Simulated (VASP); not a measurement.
# LuCd (Pm-3m) in VASP: notebook

The runs below take LuCd through vibrations by perturbation theory, with PBEsol.

Program: VASP 6.6.1. These are calculated values, not measurements. Logs are shortened: lines on timing, memory, paths and dates and some standing lists are left out, and cuts for length are marked.

### 1 The cell of the first run

The structure is cubic, space group Pm-3m (No. 221). The conventional cell has a = 3.572 Å, b = 3.572 Å, c = 3.572 Å, α = 90.00°, β = 90.00°, γ = 90.00°. Lu (site symmetry m-3m) has 8 Cd at 3.09 Å and 6 Lu at 3.57 Å within 4.1 Å. Within 4.1 Å of Cd (site symmetry m-3m) lie 8 Lu at 3.09 Å and 6 Cd at 3.57 Å.

### 2 Vibrations by perturbation theory, PBEsol (22.79 Å³/atom)

Input file INCAR:

```
PREC = Accurate ; ENCUT = 520
EDIFF = 1E-8 ; ISMEAR = -1
SIGMA = 0.1 ; LREAL = F
LASPH = T ; NELM = 80
ALGO = Normal ; ISIF = 2
LWAVE = F ; LCHARG = F
GGA = PS ; NBANDS = 26
IBRION = 8 ; NSW = 1
```

Input file KPOINTS:

```
regular mesh
0
Gamma
  10 10 10
```

Input file POSCAR:

```
LuCd
1.0
    3.5721370988      0.0000000000      0.0000000000
    0.0000000000      3.5721370988      0.0000000000
    0.0000000000      0.0000000000      3.5721370988
Lu Cd
1 1
Direct
    0.5000000000      0.5000000000      0.5000000000
    0.0000000000      0.0000000000      0.0000000000
```

Potentials or basis: VASP PAW PBE potentials, release 64 (Lu, Cd).

Run with:

```sh
$ cat potpaw_PBE.64/Lu/POTCAR potpaw_PBE.64/Cd/POTCAR > POTCAR
$ mpirun -np 1 vasp_std > vasp.out
```

OUTCAR:

```text
PREC = Accurate
   ENCUT = 520
   EDIFF = 1E-8
   ISMEAR = -1
   LREAL = F
   LASPH = T
   NELM = 80
   ISIF = 2
   GGA = PS
   IBRION = 8
   NSW = 1

 ion  position               nearest neighbor table
   1  0.500  0.500  0.500-   2 3.09   2 3.09   2 3.09   2 3.09   2 3.09   2 3.09   2 3.09   2 3.09

   2  0.000  0.000  0.000-   1 3.09   1 3.09   1 3.09   1 3.09   1 3.09   1 3.09   1 3.09   1 3.09

  LATTYP: Found a simple cubic cell.
 ALAT       =     3.5721370988

  Lattice vectors:

 A1 = (   3.5721370988,   0.0000000000,   0.0000000000)
 A2 = (   0.0000000000,   3.5721370988,   0.0000000000)
 A3 = (   0.0000000000,   0.0000000000,   3.5721370988)

Analysis of symmetry for initial positions (statically):
=====================================================================
 Subroutine PRICEL returns:
 Original cell was already a primitive cell.

 Routine SETGRP: Setting up the symmetry group for a
 simple cubic supercell.

 Subroutine GETGRP returns: Found 48 space group operations
 (whereof 48 operations were pure point group operations)
 out of a pool of 48 trial point group operations.

The static configuration has the point symmetry O_h .

Analysis of symmetry for dynamics (positions and initial velocities):
=====================================================================
 Subroutine PRICEL returns:
 Original cell was already a primitive cell.

 Routine SETGRP: Setting up the symmetry group for a
 simple cubic supercell.

 Subroutine GETGRP returns: Found 48 space group operations
 (whereof 48 operations were pure point group operations)
 out of a pool of 48 trial point group operations.

The dynamic configuration has the point symmetry O_h .

 Subroutine INISYM returns: Found 48 space group operations
 (whereof 48 operations are pure point group operations),
 and found     1 'primitive' translations

[... 856 lines left out ...]
  in kB       24.7354127     24.7354127     24.7354127      0.0000000     -0.0000000      0.0000000
  external PRESSURE =      24.7354127 kB  Pullay stress =       0.0000000 kB

 VOLUME and BASIS-vectors are now :
 -----------------------------------------------------------------------------
  energy-cutoff  :      520.00
  volume of cell :       45.58
      direct lattice vectors                 reciprocal lattice vectors
     3.572137099  0.000000000  0.000000000     0.279944462  0.000000000  0.000000000
     0.000000000  3.572137099  0.000000000     0.000000000  0.279944462  0.000000000
     0.000000000  0.000000000  3.572137099     0.000000000  0.000000000  0.279944462

 POSITION                                       TOTAL-FORCE (eV/Angst)
 -----------------------------------------------------------------------------------
      1.78607      1.78607      1.78607         0.000000      0.000000      0.000000
      0.00000      0.00000      0.00000         0.000000      0.000000      0.000000
 -----------------------------------------------------------------------------------
    total drift:                                0.000000      0.000000      0.000000

  FREE ENERGIE OF THE ION-ELECTRON SYSTEM (eV)
  ---------------------------------------------------
  free  energy   TOTEN  =        -6.7787393136 eV

  energy  without entropy=       -6.7273971196  energy(sigma->0) =       -6.75306822

[... ionic steps 2 to 3 ...]

--------------------------------------- Ionic step        4  -------------------------------------------

------------------------ aborting loop because EDIFF is reached ----------------------------------------

[... ionic steps 5 to 6 ...]

--------------------------------------- Ionic step        7  -------------------------------------------

 Free energy of the ion-electron system (eV)
  ---------------------------------------------------
  ---------------------------------------------------
  free energy    TOTEN  =        -0.42557089 eV

  energy without entropy =       -0.42557089

------------------------ aborting loop because EDIFF is reached ----------------------------------------

 INTERNAL STRAIN TENSOR  FOR ION    2  DIRECTION 1   (eV/Angst):
 -----------------------------------------------------------------------------
    -0.03175  0.00000  0.00000
     0.00000  0.01784 -0.00000
     0.00000 -0.00000  0.01784

 INTERNAL STRAIN TENSOR FOR ION    2 for displacements in x,y,z  (eV/Angst):
          X           Y           Z          XY          YZ          ZX
  --------------------------------------------------------------------------------
  x     0.00000     0.00000     0.00000     0.00000     0.00000     0.00000
  y     0.00000     0.00000     0.00000     0.00000     0.00000     0.00000
  z     0.00000     0.00000     0.00000     0.00000     0.00000     0.00000

 SECOND DERIVATIVES (NOT SYMMETRIZED)
 ------------------------------------
               1X          1Y          1Z          2X          2Y          2Z
  1X    -3.869922    0.000000    0.000000    3.869922   -0.000000    0.000000
  1Y     0.000000   -3.869922   -0.000000   -0.000000    3.869922    0.000000
  1Z    -0.000000   -0.000000   -3.869922    0.000000    0.000000    3.869922
  2X     3.858265   -0.000000    0.000000   -3.858265    0.000000   -0.000000
  2Y    -0.000000    3.858265    0.000000    0.000000   -3.858265   -0.000000
  2Z    -0.000000   -0.000000    3.858265    0.000000    0.000000   -3.858265

 Eigenvectors and eigenvalues of the dynamical matrix
 ----------------------------------------------------

   1 f  =    3.714049 THz    23.336059 2PiTHz  123.887345 cm-1    15.360066 meV
             X         Y         Z           dx          dy          dz
      1.786069  1.786069  1.786069     0.000000    0.626003    0.000000
      0.000000  0.000000  0.000000     0.000000   -0.779821    0.000000
[... 21 lines left out ...]
   6 f/i=    0.002735 THz     0.017183 2PiTHz    0.091221 cm-1     0.011310 meV
             X         Y         Z           dx          dy          dz
      1.786069  1.786069  1.786069     0.385030    0.678139    0.000000
      0.000000  0.000000  0.000000     0.309084    0.544377    0.000000

--------------------------------------------------------------------------------------------------------

 ELASTIC MODULI CONTR FROM IONIC RELAXATION (kBar)
 Direction    XX          YY          ZZ          XY          YZ          ZX
 --------------------------------------------------------------------------------
 XX           0.0000      0.0000      0.0000      0.0000      0.0000      0.0000
 YY           0.0000      0.0000      0.0000      0.0000      0.0000      0.0000
 ZZ           0.0000      0.0000      0.0000      0.0000      0.0000      0.0000
 XY           0.0000      0.0000      0.0000      0.0000      0.0000      0.0000
 YZ           0.0000      0.0000      0.0000      0.0000      0.0000      0.0000
 ZX           0.0000      0.0000      0.0000      0.0000      0.0000      0.0000
 --------------------------------------------------------------------------------
```

OSZICAR:

```text
N       E                     dE             d eps       ncg     rms          rms(c)
DAV:   1     0.213816916765E+03    0.21382E+03   -0.16255E+04  3930   0.461E+03
DAV:   2     0.123393785812E+02   -0.20148E+03   -0.19410E+03  3160   0.509E+02
DAV:   3    -0.617390107841E+01   -0.18513E+02   -0.18223E+02  3846   0.109E+02
[... 55 lines left out ...]
RMM:  10    -0.425570830734E+00    0.36197E-06   -0.51256E-08 15859   0.202E-04    0.119E-05
RMM:  11    -0.425570929556E+00   -0.98822E-07   -0.45449E-08 15651   0.151E-04    0.418E-06
RMM:  12    -0.425570902852E+00    0.26704E-07   -0.48057E-08 13606   0.126E-04    0.175E-06
RMM:  13    -0.425570891242E+00    0.11610E-07   -0.46892E-08 13197   0.116E-04    0.549E-07
RMM:  14    -0.425570892535E+00   -0.12923E-08   -0.37429E-08 12175   0.110E-04    0.165E-06
 Linear response finished
```

stdout:

```text
POSCAR found type information on POSCAR LuCd
 POSCAR found :  2 types and       2 ions
 scaLAPACK will be used
 -----------------------------------------------------------------------------
|                                                                             |
|                                                                             |
|     You enforced a specific xc type in the INCAR file but a different       |
|     I HOPE YOU KNOW WHAT YOU ARE DOING!                                     |
|                                                                             |
 -----------------------------------------------------------------------------

 LDA part: xc-table for (Slater+PW92), standard interpolation
 POSCAR, INCAR and KPOINTS ok, starting setup
 FFT: planning ... GRIDC
 FFT: planning ... GRID_SOFT
 FFT: planning ... GRID
 WAVECAR not read
 entering main loop
 Linear response reoptimize wavefunctions to high precision
 Linear response DOF=           2
 Linear response progress:
 first order change of Fermi-energy   0.15300E-03
 force on displaced ion       1 direction 1 :  -3.870  -0.000  -0.000
 Linear response progress:
 first order change of Fermi-energy  -0.11236E-03
 force on displaced ion       2 direction 1 :  -3.858  -0.000  -0.000
 Linear response finished
```

Run time: 6.7 min. Hardware: 1 thread of Intel Xeon Platinum 8559C (Emerald Rapids), shared host; peak memory 0.44 GiB.

What came out:

| Item | Value |
| --- | --- |
| Highest phonon frequency at Γ | 124 cm⁻¹ |

Phonon frequencies in cm⁻¹ (negative: imaginary):
```tsv
q point	frequencies
(0.000, 0.000, 0.000)	0 0 0 124 124 124
```

Caveat: the cell stands under pressure or tension, which shifts response properties; the PAW data sets were made with another functional, which shifts forces and pressure a little; spin-orbit coupling is left out, which moves the levels of the heavy elements.

### 3 Vibrations by perturbation theory, PBEsol

This run uses another cell than the first one, of 23.50 Å³/atom.

Input file INCAR:

```
PREC = Accurate
ENCUT = 520
EDIFF = 1E-8
ISMEAR = -1
SIGMA = 0.1
LREAL = F
LASPH = T
NELM = 60
ALGO = Normal
ISIF = 2
LWAVE = F
LCHARG = T
GGA = PS
IBRION = 8
NSW = 1
```

Input file KPOINTS:

```
Automatic mesh
0
Gamma
  10 10 10
```

Input file POSCAR:

```
LuCd
1.0
    3.6085899950      0.0000000000      0.0000000000
    0.0000000000      3.6085899950      0.0000000000
    0.0000000000      0.0000000000      3.6085899950
Lu Cd
1 1
Direct
    0.5000000000      0.5000000000      0.5000000000
    0.0000000000      0.0000000000      0.0000000000
```

Potentials or basis: VASP PAW PBE potentials, release 64 (Lu, Cd).

Run with:

```sh
$ cat potpaw_PBE.64/Lu/POTCAR potpaw_PBE.64/Cd/POTCAR > POTCAR
$ mpirun -np 1 vasp_std > vasp.out
```

OUTCAR:

```text
PREC = Accurate
   ENCUT = 520
   EDIFF = 1E-8
   ISMEAR = -1
   LREAL = F
   LASPH = T
   NELM = 60
   ISIF = 2
   GGA = PS
   IBRION = 8
   NSW = 1

 ion  position               nearest neighbor table
   1  0.500  0.500  0.500-   2 3.13   2 3.13   2 3.13   2 3.13   2 3.13   2 3.13   2 3.13   2 3.13

   2  0.000  0.000  0.000-   1 3.13   1 3.13   1 3.13   1 3.13   1 3.13   1 3.13   1 3.13   1 3.13

  LATTYP: Found a simple cubic cell.
 ALAT       =     3.6085899950

  Lattice vectors:

 A1 = (   3.6085899950,   0.0000000000,   0.0000000000)
 A2 = (   0.0000000000,   3.6085899950,   0.0000000000)
 A3 = (   0.0000000000,   0.0000000000,   3.6085899950)

Analysis of symmetry for initial positions (statically):
=====================================================================
 Subroutine PRICEL returns:
 Original cell was already a primitive cell.

 Routine SETGRP: Setting up the symmetry group for a
 simple cubic supercell.

 Subroutine GETGRP returns: Found 48 space group operations
 (whereof 48 operations were pure point group operations)
 out of a pool of 48 trial point group operations.

The static configuration has the point symmetry O_h .

Analysis of symmetry for dynamics (positions and initial velocities):
=====================================================================
 Subroutine PRICEL returns:
 Original cell was already a primitive cell.

 Routine SETGRP: Setting up the symmetry group for a
 simple cubic supercell.

 Subroutine GETGRP returns: Found 48 space group operations
 (whereof 48 operations were pure point group operations)
 out of a pool of 48 trial point group operations.
[... 784 lines left out ...]
    total drift:                                0.000000      0.000000      0.000000

  FREE ENERGIE OF THE ION-ELECTRON SYSTEM (eV)
  ---------------------------------------------------
  free  energy   TOTEN  =        -6.7905835650 eV

  energy  without entropy=       -6.7402367848  energy(sigma->0) =       -6.76541017

[... ionic steps 2 to 3 ...]

--------------------------------------- Ionic step        4  -------------------------------------------

------------------------ aborting loop because EDIFF is reached ----------------------------------------

[... ionic steps 5 to 6 ...]

--------------------------------------- Ionic step        7  -------------------------------------------

 Free energy of the ion-electron system (eV)
  ---------------------------------------------------
  ---------------------------------------------------
  free energy    TOTEN  =        -0.42606436 eV

  energy without entropy =       -0.42606436

------------------------ aborting loop because EDIFF is reached ----------------------------------------

 INTERNAL STRAIN TENSOR  FOR ION    2  DIRECTION 1   (eV/Angst):
 -----------------------------------------------------------------------------
    -0.03348  0.00000 -0.00000
     0.00000  0.01870 -0.00000
     0.00000 -0.00000  0.01870

 INTERNAL STRAIN TENSOR FOR ION    2 for displacements in x,y,z  (eV/Angst):
          X           Y           Z          XY          YZ          ZX
  --------------------------------------------------------------------------------
  x     0.00000     0.00000     0.00000     0.00000     0.00000     0.00000
  y     0.00000     0.00000     0.00000     0.00000     0.00000     0.00000
  z     0.00000     0.00000     0.00000     0.00000     0.00000     0.00000

 SECOND DERIVATIVES (NOT SYMMETRIZED)
 ------------------------------------
               1X          1Y          1Z          2X          2Y          2Z
  1X    -3.538384    0.000000    0.000000    3.538384   -0.000000   -0.000000
  1Y    -0.000000   -3.538384   -0.000000    0.000000    3.538384    0.000000
  1Z     0.000000    0.000000   -3.538384   -0.000000   -0.000000    3.538384
  2X     3.462154   -0.000000   -0.000000   -3.462154    0.000000    0.000000
  2Y    -0.000000    3.462154   -0.000000    0.000000   -3.462154    0.000000
  2Z    -0.000000   -0.000000    3.462154    0.000000    0.000000   -3.462154

 Eigenvectors and eigenvalues of the dynamical matrix
 ----------------------------------------------------

   1 f  =    3.531316 THz    22.187912 2PiTHz  117.792019 cm-1    14.604342 meV
             X         Y         Z           dx          dy          dz
      1.804295  1.804295  1.804295    -0.629576    0.000000    0.000000
      0.000000  0.000000  0.000000     0.776939   -0.000000   -0.000000
[... 21 lines left out ...]
   6 f/i=    0.018809 THz     0.118183 2PiTHz    0.627416 cm-1     0.077790 meV
             X         Y         Z           dx          dy          dz
      1.804295  1.804295  1.804295     0.560440   -0.528522   -0.101026
      0.000000  0.000000  0.000000     0.454140   -0.428276   -0.081864

--------------------------------------------------------------------------------------------------------

 ELASTIC MODULI CONTR FROM IONIC RELAXATION (kBar)
 Direction    XX          YY          ZZ          XY          YZ          ZX
 --------------------------------------------------------------------------------
 XX           0.0000      0.0000      0.0000      0.0000      0.0000      0.0000
 YY           0.0000      0.0000      0.0000      0.0000      0.0000      0.0000
 ZZ           0.0000      0.0000      0.0000      0.0000      0.0000      0.0000
 XY           0.0000      0.0000      0.0000      0.0000      0.0000      0.0000
 YZ           0.0000      0.0000      0.0000      0.0000      0.0000      0.0000
 ZX           0.0000      0.0000      0.0000      0.0000      0.0000      0.0000
 --------------------------------------------------------------------------------
```

Run time: 5.8 min. Hardware: 1 thread of Intel Xeon Platinum 8559C (Emerald Rapids), shared host; peak memory 0.42 GiB.

What came out:

- Highest phonon frequency at Γ: 118 cm⁻¹

Phonon frequencies in cm⁻¹ (negative: imaginary):
| q point | frequencies |
| --- | --- |
| (0.000, 0.000, 0.000) | -1 -1 -1 118 118 118 |

Caveat: the PAW data sets were made with another functional, which shifts forces and pressure a little; spin-orbit coupling is left out, which moves the levels of the heavy elements.

(Continued in part 2 of 2.)
